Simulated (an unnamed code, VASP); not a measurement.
## MgSe in two plane-wave programs

Aim: how closely do two programs agree when they are given the same cell, functional and k mesh? The cell is taken from a series of VASP runs on this material, whose earlier steps may have relaxed, scaled or displaced it; both programs get it as it stands.

Method: plane waves, with VASP 6.6.1 beside it; relaxation of cell and atoms at LDA, in the unnamed code.

### 1. The structure

The structure is cubic, space group Fm-3m (No. 225). The conventional cell has a = 5.383 Å, b = 5.383 Å, c = 5.383 Å, α = 90.00°, β = 90.00°, γ = 90.00°. Se has 6 Mg at 2.69 Å nearest. Mg has 6 Se at 2.69 Å nearest. Farther neighbours and most contacts between anions are not listed.

Structure file:

```cif
data_structure
_symmetry_space_group_name_H-M 'Fm-3m'
_symmetry_Int_Tables_number 225
_cell_length_a 5.3834
_cell_length_b 5.3834
_cell_length_c 5.3834
_cell_angle_alpha 90.000
_cell_angle_beta 90.000
_cell_angle_gamma 90.000
_cell_volume 156.02
loop_
_atom_site_label
_atom_site_type_symbol
_atom_site_symmetry_multiplicity
_atom_site_Wyckoff_symbol
_atom_site_fract_x
_atom_site_fract_y
_atom_site_fract_z
_atom_site_occupancy
Se1 Se 4 b 0.50000 0.00000 0.00000 1
Mg1 Mg 4 a 0.00000 0.00000 0.00000 1
```

### 2. The unnamed code: relaxation of cell and atoms, LDA

The unnamed code runs on its default PAW (the set named soft_2) files.

The relaxed volume is the usual yardstick between codes: its relative difference is about their pressure difference at one cell divided by the bulk modulus.

The input, input.yaml:

```yaml
crystal:
  lattice:
    - [0.0, 2.691695591, 2.691695591]
    - [2.691695591, 0.0, 2.691695591]
    - [2.691695591, 2.691695591, 0.0]
  atoms:
    - { symbol: Se, position: [0.5, 0.5, 0.5] }
    - { symbol: Mg, position: [0.0, 0.0, 0.0] }
hamiltonian:
  xc: lda
  pseudopotentials: { kind: paw }
kpoints:
  mp_grid: { grid: [8, 8, 8] }
scf:
  occupations: { method: gaussian, width: 0.03 }
relax:
  f_tol: 0.01
  max_steps: 60
  cell: { stress_tol: 0.05 }
output:
  forces: true
  stress: true
```

The run is started by

```
$ dft run input.yaml --threads 4 --pin off --max-ram 9216MiB --backend cpu --events-out ev --progress --plain --runs-dir out
```

Numbers of over 12 decimals in the logs are rounded to 6 here.

Output:

```text
Engine: dft, aarch64-unknown-linux-gnu
Pseudopotentials: kind: paw
Pseudopotential: Se, paw, valence charge 16, recommended cutoff 420 eV (normal), Se.paw
Pseudopotential: Mg, paw, valence charge 10, recommended cutoff 420 eV (normal), Mg.paw
Functional definition: SPW92
  exchange = slater_x
  correlation = pw_c
Crystal: 2 atoms, lattice volume = 39.004 Å³
Basis set: ecut = 420 eV, 749 PW (Γ)
Bands: 17, of which v1, the nominal top of the filled ones, is band 13 counted from 1 (12 counted from 0)
Symmetry: 48 space group operations
Space group: Fm-3m (ITA 225), of the structure as read, at distance tolerance 3.4e-5 Å
k-points: 29 of 512
Non-local potential: Se, projectors of the file, l = 0: 2, l = 1: 2, l = 2: 3, l = 3: 1
Non-local potential: Mg, projectors of the file, l = 0: 3, l = 1: 2, l = 2: 1
PAW form: soft (Blöchl's): semilocal exchange-correlation on the pseudo side does not see the compensation charge
PAW frozen core: Se, regenerated for the run's functional, and the local potential with it (the file was generated under x = pbe(κ = 0.804, μ = 0.219515), c = pbe(β = 0.066725))
PAW frozen core: Mg, regenerated for the run's functional, and the local potential with it (the file was generated under x = pbe(κ = 0.804, μ = 0.219515), c = pbe(β = 0.066725))
PAW one-centre angular grid: Se, 590 points (default); XC on 64 Gauss nodes
PAW one-centre angular grid: Mg, 110 points (default); XC on 64 Gauss nodes
Initial density: superposition of atomic densities (neutral atoms: chi_scale 0, normalization atom), corrected by the library's trained network
Initial wavefunctions: pseudopotential atomic-orbital guess
Functional: x = slater, c = lda
SCF iter   1: F=—  HF=-7287.452018 eV  |F-HF|=—  |Δ(HF+E_count)|=         —  Δρ=6.16e-3  dr2=5.33e-3  ethr=1.77e-3  ⟨swp⟩=5.9  Hψ=2370  notcnv=0
preconditioner: auto → none  [insulator: Δε(μ)=1.723 eV  Ē_g=11.424 eV  σ=0.030 eV  W_gap=1.00  n_scr=14 (ndim 8)  ℏωp=16.8 eV  f_vac=0.000  D(μ)=0.00/eV (n_scr^D=0)  ε∞_Penn≈3.2]
SCF iter   2: F=—  HF=-7287.447645 eV  |F-HF|=—  |Δ(HF+E_count)|=   4.37e-3  Δρ=2.32e-3  dr2=1.06e-3  ethr=2.05e-5  ⟨swp⟩=2.0  Hψ=1203  notcnv=0
SCF iter   3: F=—  HF=-7287.447261 eV  |F-HF|=—  |Δ(HF+E_count)|=   3.84e-4  Δρ=5.70e-4  dr2=7.71e-5  ethr=4.06e-6  ⟨swp⟩=2.0  Hψ=858  notcnv=0
SCF iter   4: F=—  HF=-7287.447234 eV  |F-HF|=—  |Δ(HF+E_count)|=   2.71e-5  Δρ=1.26e-4  dr2=4.09e-6  ethr=2.97e-7  ⟨swp⟩=2.0  Hψ=841  notcnv=0
iter 5 did not close the SCF: its close was put off for the readings that it lacked (scf_convergence_deferred on its scf_iter line)
SCF iter   5: F=-7287.447233 eV  HF=-7287.447233 eV  |F-HF|=1.88e-8  |Δ(HF+E_count)|=   1.36e-6  Δρ=1.85e-5  dr2=9.65e-8  ethr=1.57e-8  ⟨swp⟩=2.0  Hψ=832  notcnv=0
SCF iter   6: F=-7287.447233 eV  HF=-7287.447233 eV  |F-HF|=4.18e-10  |Δ(HF+E_count)|=   4.79e-9  Δρ=3.45e-6  dr2=3.67e-9  ethr=3.71e-10  ⟨swp⟩=3.0  Hψ=1618  notcnv=0
SCF 1 converged in 6 iterations: F = -7287.447233 eV  dr2 = 3.67e-9
  greatest PAW one-centre occupation: 1.000 electrons in one spin orbital (limit 2), on the Mg atom at site 1 (counted from 0), in its partial waves of l = 0
relax step   1: F+E_penalty+E_count = -7287.44723255 eV  Δ(F+E_penalty+E_count) = +0.000e0 eV  max|allowed force component| = 7.535e-30 eV/Å  Δτ_max = 0.0000 Å  P = +0.313 GPa  Ω = 39.004 Å³  (6 SCF iters, dr2 threshold 1.00e-7 eV, accepted)
[...]
relax step   2: F+E_penalty+E_count = -7287.44737264 eV  Δ(F+E_penalty+E_count) = -1.401e-4 eV  max|allowed force component| = 2.104e-30 eV/Å  Δτ_max = 0.0000 Å  P = -0.043 GPa  Ω = 39.204 Å³  energy of the carried Pulay correction = -2.702e-5 eV  (3 SCF iters, dr2 threshold 2.00e-7 eV, accepted)
[...]
relax step   3: F+E_penalty+E_count = -7287.44739481 eV  Δ(F+E_penalty+E_count) = -2.218e-5 eV  max|allowed force component| = 4.725e-30 eV/Å  Δτ_max = 0.0000 Å  P = -0.043 GPa  Ω = 39.204 Å³  stress off target by 4.32e-2 GPa  SCF on the basis re-selected at this cell (its energy is not comparable with the rows above)  (5 SCF iters)
basis re-selected at this cell: Δ(F+E_penalty+E_count) = -2.218e-5 eV, ΔP = +0.000 GPa vs the last step (what re-selecting the basis moved, of the pressure what is left beyond the Pulay correction that the steps carried, after the strain that the cell walked since its last selection, with what the two solves' SCF thresholds leave and, on support functions, any second-order correction that the steps lacked; it is no m [...]
SCF converged after 5 iterations
Free energy (F): -7287.447395 eV
Harris-Foulkes:  -7287.447395 eV  (|F-HF|=1.82e-12)
Internal energy: -7287.447395 eV  (E = F + TS)
E sigma→0 (E₀):  -7287.447395 eV
Fermi energy:    8.788959 eV
--- Per-component energies (eV) ---
  E_band       = -697.328675
  E_kinetic    = 198.670609
  E_local      = -3785.736320  (includes V_loc(G=0)·N_el)
  E_nonlocal   = -494.174888
  E_hartree    = 1668.406222
  E_xc         = -134.422525
  E_vxc        = -138.579605  (∫ρ·V_xc dr)
  E_paw        = -2097.751092  (= ΣΔE_a)
  E_vpaw       = 185.679719  (= ΣTr[D̂ρ^β])
  E_aug_tail   = -0.000624  (compensation charges beyond the density's cutoff)
  E_ewald      = -2644.806618
  E_core_change = 2.367842  (= ΣΔE_core)
  E_smearing   = -0.000000  (= −TS)
  E_closure    = -0.000000  (closes the sum)
  Σ components = -7287.447395   (vs F -7287.447395, Δ=0.00e0)
--- Forces (eV/Å), atoms counted from 1 ---
  atom   1  Se     0.00000000    -0.00000000    -0.00000000
  atom   2  Mg    -0.00000000     0.00000000     0.00000000
  max |Σ_I F_I| component: 8.43e-30 eV/Å
--- Stress (GPa, compression-positive) ---
       -0.043173      -0.000000      -0.000000
       -0.000000      -0.043173      -0.000000
       -0.000000      -0.000000      -0.043173
  P = ⅓ Tr σ = -0.0432 GPa (-0.432 kbar)
--- Relaxed structure (2 steps of the walk, 2 accepted, 1 SCFs on fresh bases) ---
  F+E_penalty+E_count = -7287.44739481 eV   max|allowed force component| = 4.725e-30 eV/Å   (the final SCF, on the basis selected at the relaxed cell)
  cell:  # Å, volume = 39.2038 Å³
    - [0, 2.696286, 2.696286]
    - [2.696286, 0, 2.696286]
    - [2.696286, 2.696286, 0]
  atoms:
    - { symbol: Se, position: [0.5, 0.5, 0.5] }
    - { symbol: Mg, position: [0, 0, 0] }
```

Elapsed: 0.99 s, on 4 threads of Arm Neoverse V2, shared host; peak memory 0.3 GiB.

### 3. VASP: relaxation of cell and atoms, LDA

The same cell, functional (in two slightly different forms), mesh and smearing now go to VASP, with its own data sets and cutoff.

Lines of VASP's logs that name or quote its potential files are left out.

The input, INCAR:

```
SYSTEM = MgSe
PREC = Accurate
ENCUT = 450
EDIFF = 1E-06
NELM = 100
ISMEAR = 0
SIGMA = 0.03
LREAL = .FALSE.
ALGO = Normal
GGA = CA
NBANDS = 10
LORBIT = 11
LWAVE = .FALSE.
LCHARG = .FALSE.
KPAR = 4
IBRION = 2
NSW = 50
ISIF = 3
EDIFFG = -0.006
```

The input, POSCAR:

```
MgSe
1.0
    0.0000000000      2.6916955910      2.6916955910
    2.6916955910      0.0000000000      2.6916955910
    2.6916955910      2.6916955910      0.0000000000
Se Mg
1 1
Direct
    0.5000000000      0.5000000000      0.5000000000
    0.0000000000      0.0000000000      0.0000000000
```

The input, KPOINTS:

```
Automatic mesh
0
Gamma
8 8 8
0 0 0
```

PAW data sets: Se and Mg (LDA family, release 64).

The run is started by

```
$ mpirun -np 4 vasp_std
```

Output:

```text
[banner, memory and clock lines left out]
running    4 mpi-ranks, on    1 nodes
 distrk:  each k-point on    1 cores,    4 groups
 distr:  one band on    1 cores,    1 groups

 POSCAR found type information on POSCAR SeMg
 POSCAR found :  2 types and       2 ions
 LDA part: xc-table for (Slater(with rela. corr.)+CA(PZ))
 , standard interpolation
 POSCAR, INCAR and KPOINTS ok, starting setup
 FFT: planning ... GRIDC
 FFT: planning ... GRID_SOFT
 FFT: planning ... GRID
 WAVECAR not read
 entering main loop
       N       E                     dE             d eps       ncg     rms          rms(c)
DAV:   1     0.187206888394E+02    0.18721E+02   -0.32403E+03   604   0.574E+02
DAV:   2    -0.782139737419E+01   -0.26542E+02   -0.25523E+02   774   0.938E+01
DAV:   3    -0.892625990873E+01   -0.11049E+01   -0.11036E+01   706   0.213E+01
DAV:   4    -0.893087480109E+01   -0.46149E-02   -0.46147E-02   656   0.165E+00
DAV:   5    -0.893089828275E+01   -0.23482E-04   -0.23482E-04   700   0.115E-01    0.314E+00
DAV:   6    -0.865416438512E+01    0.27673E+00   -0.50406E-01   616   0.283E+00    0.197E+00
DAV:   7    -0.860473479835E+01    0.49430E-01   -0.19825E-01   632   0.185E+00    0.954E-01
DAV:   8    -0.860134297761E+01    0.33918E-02   -0.91278E-03   646   0.508E-01    0.247E-01
DAV:   9    -0.860120279266E+01    0.14018E-03   -0.37537E-04   640   0.983E-02    0.118E-01
DAV:  10    -0.860119238900E+01    0.10404E-04   -0.12703E-04   660   0.503E-02    0.423E-02
DAV:  11    -0.860119035544E+01    0.20336E-05   -0.60136E-06   628   0.123E-02    0.832E-03
DAV:  12    -0.860119028934E+01    0.66103E-07   -0.39241E-07   342   0.348E-03
   1 F= -.86011903E+01 E0= -.86011903E+01  d E =-.860119E+01
 curvature:   0.00 expect dE= 0.000E+00 dE for cont linesearch  0.000E+00
 trial: gam= 0.00000 g(F)=  0.287E-61 g(S)=  0.643E-08 ort = 0.000E+00 (trialstep = 0.100E+01)
 search vector abs. value=  0.653E-08
 reached required accuracy - stopping structural energy minimisation
```

From OUTCAR (step 3):

```text
ion  position               nearest neighbor table
   1  0.500  0.500  0.500-   2 2.69   2 2.69   2 2.69   2 2.69   2 2.69   2 2.69
   2  0.000  0.000  0.000-   1 2.69   1 2.69   1 2.69   1 2.69   1 2.69   1 2.69

  LATTYP: Found a face centered cubic cell.
 ALAT       =     5.3833911820

 Subroutine GETGRP returns: Found 48 space group operations
 (whereof 48 operations were pure point group operations)

The static configuration has the point symmetry O_h .

 Found     29 irreducible k-points:

   k-points           NKPTS =     29   k-points in BZ     NKDIM =     29   number of bands    NBANDS=     10

   dimension x,y,z NGX =    28 NGY =   28 NGZ =   28
   dimension x,y,z NGXF=    56 NGYF=   56 NGZF=   56

   ENCUT  =  450.0 eV  33.07 Ry    5.75 a.u.   6.58  6.58  6.58*2*pi/ulx,y,z

   NELECT =       8.0000    total number of electrons

 k-points in reciprocal lattice and weights: Automatic mesh
   0.00000000  0.00000000  0.00000000       0.002
   0.12500000  0.00000000  0.00000000       0.016
   0.25000000  0.00000000  0.00000000       0.016
   0.37500000  0.00000000  0.00000000       0.016
   0.50000000  0.00000000  0.00000000       0.008
   0.12500000  0.12500000  0.00000000       0.012
   0.25000000  0.12500000  0.00000000       0.047
   0.37500000  0.12500000  0.00000000       0.047
   0.50000000  0.12500000  0.00000000       0.047
[...]
-0.37500000  0.50000000  0.12500000       0.023
  -0.25000000  0.50000000  0.25000000       0.012

 average (electrostatic) potential at core
       1 -59.5569       2 -37.5970

 E-fermi :   3.6797

 k-point     1 :       0.0000    0.0000    0.0000
  band No.  band energies     occupation
      1      -9.6833      2.00000
      2       3.4992      2.00000
      3       3.4992      2.00000
      4       3.4992      2.00000
      5       6.1556      0.00000
      6      10.8437      0.00000
      7      10.8437      0.00000
      8      10.8437      0.00000
      9      13.5042      0.00000
    ...

 k-point     2 :       0.1250    0.0000    0.0000
  band No.  band energies     occupation
      1      -9.5413      2.00000
      2       2.2237      2.00000
      3       3.3898      2.00000
      4       3.3898      2.00000
      5       7.1319      0.00000
      6      10.5494      0.00000
      7      11.0861      0.00000
      8      11.0861      0.00000
      9      12.4644      0.00000
    ...

 k-point     3 :       0.2500    0.0000    0.0000
  band No.  band energies     occupation
      1      -9.1586      2.00000
      2       0.3421      2.00000
      3       3.1543      2.00000
      4       3.1543      2.00000
      5       7.6086      0.00000
      6      10.5303      0.00000
      7      10.5303      0.00000
      8      11.3643      0.00000
      9      13.0834      0.00000
    ...

  Total        0.0002981      0.0002981      0.0002981     -0.0000000      0.0000000     -0.0000000
  in kB        0.0122451      0.0122451      0.0122451     -0.0000000      0.0000000     -0.0000000
  external PRESSURE =       0.0122451 kB  Pullay stress =       0.0000000 kB

  energy-cutoff  :      450.00
  volume of cell :       39.00
      direct lattice vectors                 reciprocal lattice vectors
     0.000000000  2.691695591  2.691695591    -0.185756518  0.185756518  0.185756518
     2.691695591  0.000000000  2.691695591     0.185756518 -0.185756518  0.185756518
     2.691695591  2.691695591  0.000000000     0.185756518  0.185756518 -0.185756518

 POSITION                                       TOTAL-FORCE (eV/Angst)
 -----------------------------------------------------------------------------------
      2.69170      2.69170      2.69170         0.000000     -0.000000     -0.000000
      0.00000      0.00000      0.00000        -0.000000      0.000000      0.000000
 -----------------------------------------------------------------------------------
    total drift:                                0.000000      0.000000      0.000000

  FREE ENERGIE OF THE ION-ELECTRON SYSTEM (eV)
  ---------------------------------------------------
  free  energy   TOTEN  =        -8.6011902893 eV

  energy  without entropy=       -8.6011902893  energy(sigma->0) =       -8.60119029

 reached required accuracy - stopping structural energy minimisation

 total charge
# of ion       s       p       d       tot
------------------------------------------
    1        1.439   2.519   0.013   3.972
    2        0.151   0.136   0.038   0.325
--------------------------------------------------
tot          1.590   2.655   0.051   4.296

[... 3 further parts left out ...]
```

### 4. Differences

Known differences besides the potentials themselves: the two LDA forms differ slightly; both relaxations stop at a tolerance, which leaves soft axes loose, and VASP keeps its plane-wave basis; the data sets hold 26 valence electrons in the unnamed code (default PAW (the set named soft_2) files) and 8 in VASP; the cutoff is 420 eV in the unnamed code and 450 eV in VASP; VASP's log shows a relativistic correction to its local exchange, the unnamed code's none; the unnamed code adds a Pulay correction to the stress that steers its cell, VASP none. Total energies have different zeros and are not compared.

The two programs side by side:

| quantity | unnamed code | VASP | difference |
| --- | --- | --- | --- |
| volume (Å³) | 39.20 | 39.00 | +0.51 % |
| edge a after relaxation, in the typed setting (Å) | 3.813 | 3.807 | +0.17 % |

The walks stopped with -0.04 GPa left in the unnamed code and 0.00 GPa in VASP; each walk ends within a tolerance, so the volume difference is uncertain by about these residues over the bulk modulus, most in soft cells.

### 5. Results

| Quantity | Value |
| --- | --- |
| difference in volume (relaxation of cell and atoms, LDA) | 0.51 % |

**Reading.** The difference in volume is 0.51 % (relaxation of cell and atoms, LDA), within the 1.2 % picked in this series as the mark of a large difference, as far as the stopping tolerances let one tell. Such differences can come from data sets, numerical settings and the points named under the comparisons, not from the functional's error against experiment.

[Lines on the potential files, build, host, timing and source positions are cut from VASP's logs without a mark.]

[Logs are printed without paths, hosts, clocks, repeated set-up lines and the standing remarks that a program may print on its own settings, such as how far it seeks lower states.]

[Hosts, paths, dates, database ids (printed as entryN), source tags and the programs' standing remarks are cut or masked in the printed files.]
